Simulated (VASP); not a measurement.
The cell holds one Rh (fcc) (110) slab, with vacuum along c, ions free to move until forces fall under 0.03 eV/Å, no reconstruction beyond this cell, dipole correction on.

Consider the following.

```xyz
8
Lattice="2.7081 0.0000 0.0000 0.0000 3.8298 0.0000 0.0000 0.0000 25.9497" Properties=species:S:1:pos:R:3 pbc="T T T"
Rh     0.0000     0.0000     8.3599
Rh     1.3540     1.9149     9.5631
Rh     0.0000     0.0000    10.9584
Rh     1.3540     1.9149    12.3217
Rh     0.0000     0.0000    13.6280
Rh     1.3540     1.9149    14.9912
Rh     0.0000     0.0000    16.3866
Rh     1.3540     1.9149    17.5898
```

The numbers are results of PBE GGA, VASP's PBE PAW potentials (set 64) (plane waves; VASP), not measurements. Run with 400 eV cut-off, 10×7×1 Γ-centred mesh, first-order Methfessel-Paxton smearing of 0.10 eV, potentials Rh_pv.

Slab and bulk use different k-meshes, so the surface energy is good to a few per cent at best.

Q: Predict its surface energy, work function, band gap (on the k-mesh).

A: 
* **surface energy**: 2.36 J/m²
* **work function**: 4.59 eV
* **band gap (on the k-mesh)**: none (metal, semimetal or under 0.01 eV)

Measured: work function 4.86 eV (computed value off by -0.27 eV), as given by Abhirup Patra et al., Proceedings of the National Academy of Sciences (2017), arXiv:1702.08515.

The cell is a thin slab with vacuum, built from Rh (fcc): (110) face.
